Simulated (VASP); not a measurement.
# ScPt3 (Pm-3m) in VASP: a series of runs, part 2 of 2

VASP 6.6.1.

## 4. Single point, PBEsol

This run uses another cell than the first one, of 15.43 Å³/atom.

Input file INCAR:

```
SYSTEM = ScPt3
  ALGO = Normal
  EDIFF = 1E-6
  ENCUT = 520
  GGA = PS
  ISIF = 2
  ISMEAR = 0
  LASPH = .True.
  LCHARG = .True.
  LELF = .True.
  LREAL = .False.
  LVHAR = .True.
  LWAVE = .False.
  NBANDS = 28
  NELM = 100
  PREC = Accurate
  SIGMA = 0.1
```

Input file KPOINTS:

```
k-points
0
Gamma
  10 10 10
  0 0 0
```

Input file POSCAR:

```
ScPt3
1.0
    3.9515187354      0.0000000000      0.0000000000
    0.0000000000      3.9515187354      0.0000000000
    0.0000000000      0.0000000000      3.9515187354
Sc Pt
1 3
Direct
    0.0000000000      0.0000000000      0.0000000000
    0.0000000000      0.5000000000      0.5000000000
    0.5000000000      0.0000000000      0.5000000000
    0.5000000000      0.5000000000      0.0000000000
```

Potentials or basis: VASP PAW PBE potentials, release 64 (Sc_sv, Pt).

Run with:

```
$ cat potpaw_PBE.64/Sc_sv/POTCAR potpaw_PBE.64/Pt/POTCAR > POTCAR
$ mpirun -np 1 vasp_std > vasp.out
```

OUTCAR:

```text
SYSTEM = ScPt3
   EDIFF = 1E-6
   ENCUT = 520
   GGA = PS
   ISIF = 2
   ISMEAR = 0
   LASPH = .True.
   LREAL = .False.
   NELM = 100
   PREC = Accurate

 ion  position               nearest neighbor table
   1  0.000  0.000  0.000-   2 2.79   3 2.79   4 2.79   2 2.79   3 2.79   2 2.79   4 2.79   2 2.79
                             3 2.79   4 2.79   3 2.79   4 2.79
   2  0.000  0.500  0.500-   1 2.79   3 2.79   4 2.79   1 2.79   4 2.79   1 2.79   3 2.79   1 2.79
                             3 2.79   4 2.79   4 2.79   3 2.79
   3  0.500  0.000  0.500-   1 2.79   2 2.79   4 2.79   1 2.79   4 2.79   2 2.79   4 2.79   4 2.79
                             1 2.79   2 2.79   1 2.79   2 2.79
   4  0.500  0.500  0.000-   1 2.79   2 2.79   3 2.79   2 2.79   3 2.79   1 2.79   3 2.79   3 2.79
                             1 2.79   2 2.79   2 2.79   1 2.79

  LATTYP: Found a simple cubic cell.
 ALAT       =     3.9515187354

  Lattice vectors:

 A1 = (   3.9515187354,   0.0000000000,   0.0000000000)
 A2 = (   0.0000000000,   3.9515187354,   0.0000000000)
 A3 = (   0.0000000000,   0.0000000000,   3.9515187354)

Analysis of symmetry for initial positions (statically):
=====================================================================
 Subroutine PRICEL returns:
 Original cell was already a primitive cell.

 Routine SETGRP: Setting up the symmetry group for a
 simple cubic supercell.

 Subroutine GETGRP returns: Found 48 space group operations
 (whereof 48 operations were pure point group operations)
 out of a pool of 48 trial point group operations.

The static configuration has the point symmetry O_h .

Analysis of symmetry for dynamics (positions and initial velocities):
=====================================================================
 Subroutine PRICEL returns:
 Original cell was already a primitive cell.

 Routine SETGRP: Setting up the symmetry group for a
 simple cubic supercell.
[... 126 lines left out ...]
   IALGO  =     38    algorithm
   IMIX   =      4    mixing-type and parameters
     AMIX     =   0.40;   BMIX     =  1.00
     AMIX_MAG =   1.60;   BMIX_MAG =  1.00
  volume/ion in A,a.u.               =      15.43       104.09
  Fermi-wavevector in a.u.,A,eV,Ry     =   1.428583  2.699630 27.767432  2.040849
  Thomas-Fermi vector in A             =   2.548629
   LORBIT       =      0    0 simple, 1 ext, 2 COOP (PROOUT), +10 PAW based schemes
   GGA     = PS    functional components
   LHFCALC =     F    Hartree Fock is set to
   AEXX    =    0.0000 exact exchange contribution
   IVDW    =     0    specifies the selected vdW correction
   LEPSILON=     F    determine dielectric tensor
   LRPA    =     F    only Hartree local field effects (RPA)
 non-spin polarized calculation
 Gauss-broadening in eV      SIGMA  =   0.10
  energy-cutoff  :      520.00
  volume of cell :       61.70
 maximum number of plane-waves:      1683
 NGX is ok and might be reduce to    30
   NGX = 15   NGY = 15   NGZ = 15

 number of electron      41.0000010 magnetization

 Free energy of the ion-electron system (eV)
  ---------------------------------------------------
  ext. energy  EPLUGINS =         0.00000000
  ---------------------------------------------------
  free energy    TOTEN  =       -31.75193753 eV

  energy without entropy =      -31.74011844  energy(sigma->0) =      -31.74602799

 E-fermi :   9.6269     XC(G=0): -13.1461

 val. band max:        9.6010664546   @ k =   0.2000   0.2000   0.0000
 cond. band min:       9.6488462261   @ k =   0.4000   0.3000   0.3000
 fundamental gap:      0.0477797715
 Fermi energy:         9.6269280836

 k-point     1 :       0.0000    0.0000    0.0000
  band No.  band energies     occupation
      1     -39.0386      2.00000
      2     -17.7990      2.00000
      3     -17.7990      2.00000
      4     -17.7990      2.00000
      5       0.4463      2.00000
      6       3.2581      2.00000
[... 733 lines left out ...]
     27      15.7674      0.00000
     28      16.0494      0.00000

 [... further k-points ...]

------------------------ aborting loop because EDIFF is reached ----------------------------------------

  FORCE on cell =-STRESS in cart. coord.  units (eV):
  Direction    XX          YY          ZZ          XY          YZ          ZX
  --------------------------------------------------------------------------------------
  -------------------------------------------------------------------------------------
  Total       -0.0122706     -0.0122706     -0.0122706     -0.0000000      0.0000000     -0.0000000
  in kB       -0.3186286     -0.3186286     -0.3186286     -0.0000000      0.0000000     -0.0000000
  external PRESSURE =      -0.3186286 kB  Pullay stress =       0.0000000 kB

 VOLUME and BASIS-vectors are now :
 -----------------------------------------------------------------------------
  energy-cutoff  :      520.00
  volume of cell :       61.70
      direct lattice vectors                 reciprocal lattice vectors
     3.951518735  0.000000000  0.000000000     0.253067255  0.000000000  0.000000000
     0.000000000  3.951518735  0.000000000     0.000000000  0.253067255  0.000000000
     0.000000000  0.000000000  3.951518735     0.000000000  0.000000000  0.253067255

 POSITION                                       TOTAL-FORCE (eV/Angst)
 -----------------------------------------------------------------------------------
      0.00000      0.00000      0.00000         0.000000      0.000000      0.000000
      0.00000      1.97576      1.97576         0.000000      0.000000      0.000000
      1.97576      0.00000      1.97576         0.000000      0.000000      0.000000
      1.97576      1.97576      0.00000         0.000000      0.000000      0.000000
 -----------------------------------------------------------------------------------
    total drift:                                0.000000      0.000000     -0.000000

  FREE ENERGIE OF THE ION-ELECTRON SYSTEM (eV)
  ---------------------------------------------------
  free  energy   TOTEN  =       -31.7519375323 eV

  energy  without entropy=      -31.7401184409  energy(sigma->0) =      -31.74602799
```

OSZICAR:

```text
N       E                     dE             d eps       ncg     rms          rms(c)
DAV:   1     0.378039712170E+03    0.37804E+03   -0.19043E+04  3144   0.151E+03
DAV:   2     0.294470637084E+00   -0.37775E+03   -0.36513E+03  3156   0.427E+02
DAV:   3    -0.326472894047E+02   -0.32942E+02   -0.29856E+02  4604   0.109E+02
DAV:   4    -0.341011688125E+02   -0.14539E+01   -0.14359E+01  4764   0.267E+01
DAV:   5    -0.341088782755E+02   -0.77095E-02   -0.77026E-02  3880   0.169E+00    0.203E+01
DAV:   6    -0.320965065906E+02    0.20124E+01   -0.48382E+00  3924   0.160E+01    0.854E+00
DAV:   7    -0.318047931434E+02    0.29171E+00   -0.96295E-01  4728   0.118E+01    0.317E+00
DAV:   8    -0.317601856752E+02    0.44607E-01   -0.15623E-01  4724   0.340E+00    0.180E+00
DAV:   9    -0.317527123317E+02    0.74733E-02   -0.10612E-02  4040   0.709E-01    0.439E-01
DAV:  10    -0.317519346790E+02    0.77765E-03   -0.76901E-04  4996   0.310E-01    0.862E-02
DAV:  11    -0.317519368185E+02   -0.21395E-05   -0.45891E-05  4860   0.718E-02    0.107E-02
DAV:  12    -0.317519375323E+02   -0.71380E-06   -0.29855E-06  2436   0.135E-02
   1 F= -.31751938E+02 E0= -.31746028E+02  d E =-.118191E-01
```

stdout:

```text
POSCAR found type information on POSCAR ScPt
 POSCAR found :  2 types and       4 ions
 scaLAPACK will be used
 -----------------------------------------------------------------------------
|                                                                             |
|                                                                             |
|     You enforced a specific xc type in the INCAR file but a different       |
|     I HOPE YOU KNOW WHAT YOU ARE DOING!                                     |
|                                                                             |
 -----------------------------------------------------------------------------

 LDA part: xc-table for (Slater+PW92), standard interpolation
 POSCAR, INCAR and KPOINTS ok, starting setup
 FFT: planning ... GRIDC
 FFT: planning ... GRID_SOFT
 FFT: planning ... GRID
 WAVECAR not read
 entering main loop
```

Run time: 2 min. Hardware: 1 thread of Intel Xeon 8259CL, shared host; peak memory 0.23 GiB.

Results:

| Property | Result |
| --- | --- |
| Free energy | -31.7519 eV |
| Pressure | 0.0 GPa |
| Band gap on the k mesh | zero (an odd number of electrons rules out a gap without spin polarisation) |

Caveat: the PAW data sets were made with another functional, which shifts forces and pressure a little; spin-orbit coupling is left out, which moves the levels of the heavy elements.

## 5. Single point, PBEsol

This run uses another cell than the first one, of 15.50 Å³/atom.

Input file INCAR:

```
SYSTEM = ScPt3
PREC = Accurate ; ENCUT = 520
EDIFF = 1E-6 ; ISMEAR = 0
SIGMA = 0.1 ; LREAL = .False.
LASPH = .True. ; NELM = 60
ALGO = Fast ; ISIF = 2
LWAVE = .False. ; LCHARG = .True.
GGA = PS ; LELF = .True.
LVHAR = .True. ; NBANDS = 28
```

Input file KPOINTS:

```
Automatic mesh
0
Gamma
  10 10 10
  0 0 0
```

Input file POSCAR:

```
ScPt3
1.0
    3.9580000000      0.0000000000      0.0000000000
    0.0000000000      3.9580000000      0.0000000000
    0.0000000000      0.0000000000      3.9580000000
Sc Pt
1 3
Direct
    0.0000000000      0.0000000000      0.0000000000
    0.0000000000      0.5000000000      0.5000000000
    0.5000000000      0.0000000000      0.5000000000
    0.5000000000      0.5000000000      0.0000000000
```

Potentials or basis: VASP PAW PBE potentials, release 64 (Sc_sv, Pt).

Run with:

```
$ cat potpaw_PBE.64/Sc_sv/POTCAR potpaw_PBE.64/Pt/POTCAR > POTCAR
$ mpirun -np 1 vasp_std > vasp.out
```

OUTCAR:

```text
SYSTEM = ScPt3
   PREC = Accurate
   ENCUT = 520
   EDIFF = 1E-6
   ISMEAR = 0
   LREAL = .False.
   LASPH = .True.
   NELM = 60
   ISIF = 2
   GGA = PS

 ion  position               nearest neighbor table
   1  0.000  0.000  0.000-   2 2.80   3 2.80   4 2.80   2 2.80   3 2.80   2 2.80   4 2.80   2 2.80
                             3 2.80   4 2.80   3 2.80   4 2.80
   2  0.000  0.500  0.500-   1 2.80   3 2.80   4 2.80   1 2.80   4 2.80   1 2.80   3 2.80   1 2.80
                             3 2.80   4 2.80   4 2.80   3 2.80
   3  0.500  0.000  0.500-   1 2.80   2 2.80   4 2.80   1 2.80   4 2.80   2 2.80   4 2.80   4 2.80
                             1 2.80   2 2.80   1 2.80   2 2.80
   4  0.500  0.500  0.000-   1 2.80   2 2.80   3 2.80   2 2.80   3 2.80   1 2.80   3 2.80   3 2.80
[... 950 lines left out ...]
  Total       -0.4360894     -0.4360894     -0.4360894     -0.0000000      0.0000000     -0.0000000
  in kB      -11.2683077    -11.2683077    -11.2683077     -0.0000000      0.0000000     -0.0000000
  external PRESSURE =     -11.2683077 kB  Pullay stress =       0.0000000 kB

 VOLUME and BASIS-vectors are now :
 -----------------------------------------------------------------------------
  energy-cutoff  :      520.00
  volume of cell :       62.01
      direct lattice vectors                 reciprocal lattice vectors
     3.958000000  0.000000000  0.000000000     0.252652855  0.000000000  0.000000000
     0.000000000  3.958000000  0.000000000     0.000000000  0.252652855  0.000000000
     0.000000000  0.000000000  3.958000000     0.000000000  0.000000000  0.252652855

 POSITION                                       TOTAL-FORCE (eV/Angst)
 -----------------------------------------------------------------------------------
      0.00000      0.00000      0.00000         0.000000      0.000000      0.000000
      0.00000      1.97900      1.97900         0.000000      0.000000      0.000000
      1.97900      0.00000      1.97900         0.000000      0.000000      0.000000
      1.97900      1.97900      0.00000         0.000000      0.000000      0.000000
 -----------------------------------------------------------------------------------
    total drift:                                0.000000      0.000000     -0.000000

  FREE ENERGIE OF THE ION-ELECTRON SYSTEM (eV)
  ---------------------------------------------------
  free  energy   TOTEN  =       -31.7510779213 eV

  energy  without entropy=      -31.7391383006  energy(sigma->0) =      -31.74510811
```

stdout:

```text
POSCAR found type information on POSCAR ScPt
 POSCAR found :  2 types and       4 ions
 scaLAPACK will be used
 -----------------------------------------------------------------------------
|                                                                             |
|                                                                             |
|     You enforced a specific xc type in the INCAR file but a different       |
|     I HOPE YOU KNOW WHAT YOU ARE DOING!                                     |
|                                                                             |
 -----------------------------------------------------------------------------

 LDA part: xc-table for (Slater+PW92), standard interpolation
 POSCAR, INCAR and KPOINTS ok, starting setup
 FFT: planning ... GRIDC
 FFT: planning ... GRID_SOFT
 FFT: planning ... GRID
 WAVECAR not read
 entering main loop
```

It took 2.2 min on 1 thread of Intel Xeon 8259CL, shared host; peak memory 0.23 GiB.

Results:

```
Free energy            : -31.7511 eV
Pressure               : -1.1 GPa
Band gap on the k mesh : zero (an odd number of electrons rules out a gap without spin polarisation)
```

Levels at points of the mesh, in eV from the Fermi level:
```tsv
k point	band 18	band 19	band 20	band 21	band 22	band 23	band 24	band 25
(0.00, 0.00, 0.00)	0.51	0.51	0.51	2.44	2.44	2.44	3.41	3.41
(0.50, 0.00, 0.00)	-1.96	-1.93	-0.77	0.52	1.77	1.77	2.77	2.90
(0.50, 0.50, 0.00)	-2.38	-1.63	-1.61	-1.12	1.98	1.98	2.38	2.38
(0.50, 0.50, 0.50)	0.07	0.07	0.07	0.39	0.39	0.39	2.68	2.68
```

Caveat: the PAW data sets were made with another functional, which shifts forces and pressure a little; spin-orbit coupling is left out, which moves the levels of the heavy elements.

## 6. Single point, PBEsol (15.89 Å³/atom)

This run uses another cell than the first one, of 15.89 Å³/atom.

Input file INCAR:

```
  PREC = Accurate
  ENCUT = 520
  EDIFF = 1E-6
  ISMEAR = 0
  SIGMA = 0.1
  LREAL = F
  LASPH = T
  NELM = 80
  ALGO = Normal
  ISIF = 2
  LWAVE = F
  LCHARG = F
  GGA = PS
  NBANDS = 28
```

Input file KPOINTS:

```
Automatic mesh
0
Gamma
  10 10 10
```

Input file POSCAR:

```
ScPt3
1.0
    3.9906452279      0.0000000000      0.0000000000
    0.0000000000      3.9906452279      0.0000000000
    0.0000000000      0.0000000000      3.9906452279
Sc Pt
1 3
Direct
    0.0000000000      0.0000000000      0.0000000000
    0.0000000000      0.5000000000      0.5000000000
    0.5000000000      0.0000000000      0.5000000000
    0.5000000000      0.5000000000      0.0000000000
```

Potentials or basis: VASP PAW PBE potentials, release 64 (Sc_sv, Pt).

Run with:

```
$ cat potpaw_PBE.64/Sc_sv/POTCAR potpaw_PBE.64/Pt/POTCAR > POTCAR
$ mpirun -np 1 vasp_std > vasp.out
```

Run time: 97 s. Hardware: 1 thread of Intel Xeon 8259CL, shared host; peak memory 0.23 GiB.

The run converged. Its results:

* Free energy: -31.7157 eV
* Pressure: -6.3 GPa
* Band gap on the k mesh: zero (an odd number of electrons rules out a gap without spin polarisation)

Levels at points of the mesh, in eV from the Fermi level:
| k point | band 17 | band 18 | band 19 | band 20 | band 21 | band 22 | band 23 | band 24 | band 25 | band 26 |
| --- | --- | --- | --- | --- | --- | --- | --- | --- | --- | --- |
| (0.00, 0.00, 0.00) | 0.02 | 0.49 | 0.49 | 0.49 | 2.43 | 2.43 | 2.43 | 3.33 | 3.33 | 4.41 |
| (0.50, 0.00, 0.00) | -1.89 | -1.89 | -1.85 | -0.74 | 0.49 | 1.77 | 1.77 | 2.73 | 2.87 | 4.32 |
| (0.50, 0.50, 0.00) | -2.28 | -2.28 | -1.56 | -1.55 | -1.04 | 1.90 | 1.90 | 2.36 | 2.36 | 2.90 |
| (0.50, 0.50, 0.50) | -0.27 | 0.06 | 0.06 | 0.06 | 0.41 | 0.41 | 0.41 | 2.61 | 2.61 | 2.61 |

Caveat: the cell stands under tension; the PAW data sets were made with another functional, which shifts forces and pressure a little; spin-orbit coupling is left out, which moves the levels of the heavy elements.

## 7. Overview

```csv
cell,gap on the mesh (eV),pressure (GPa)
"a = 3.912 Å, 4 atoms",none,7.5
"a = 3.952 Å, 4 atoms",none,0.0
"a = 3.958 Å, 4 atoms",none,-1.1
"a = 3.991 Å, 4 atoms",none,-6.3
```

Alike in all rows: task single point; level PBEsol; potentials or basis VASP PAW PBE potentials, release 64 (Sc_sv, Pt); no spin polarisation; k mesh 10 × 10 × 10; cutoff (eV) 520; smearing gaussian 0.1 eV.

Caveats: the PAW data sets were made with another functional, which shifts forces and pressure a little; spin-orbit coupling is left out, which moves the levels of the heavy elements; the cell stands under pressure (at least some runs); the cell stands under tension (at least some runs).

Absolute energies hang on the potentials; compare differences alone.

The gap in the log of VASP goes by the Fermi energy; the results here count the filled bands.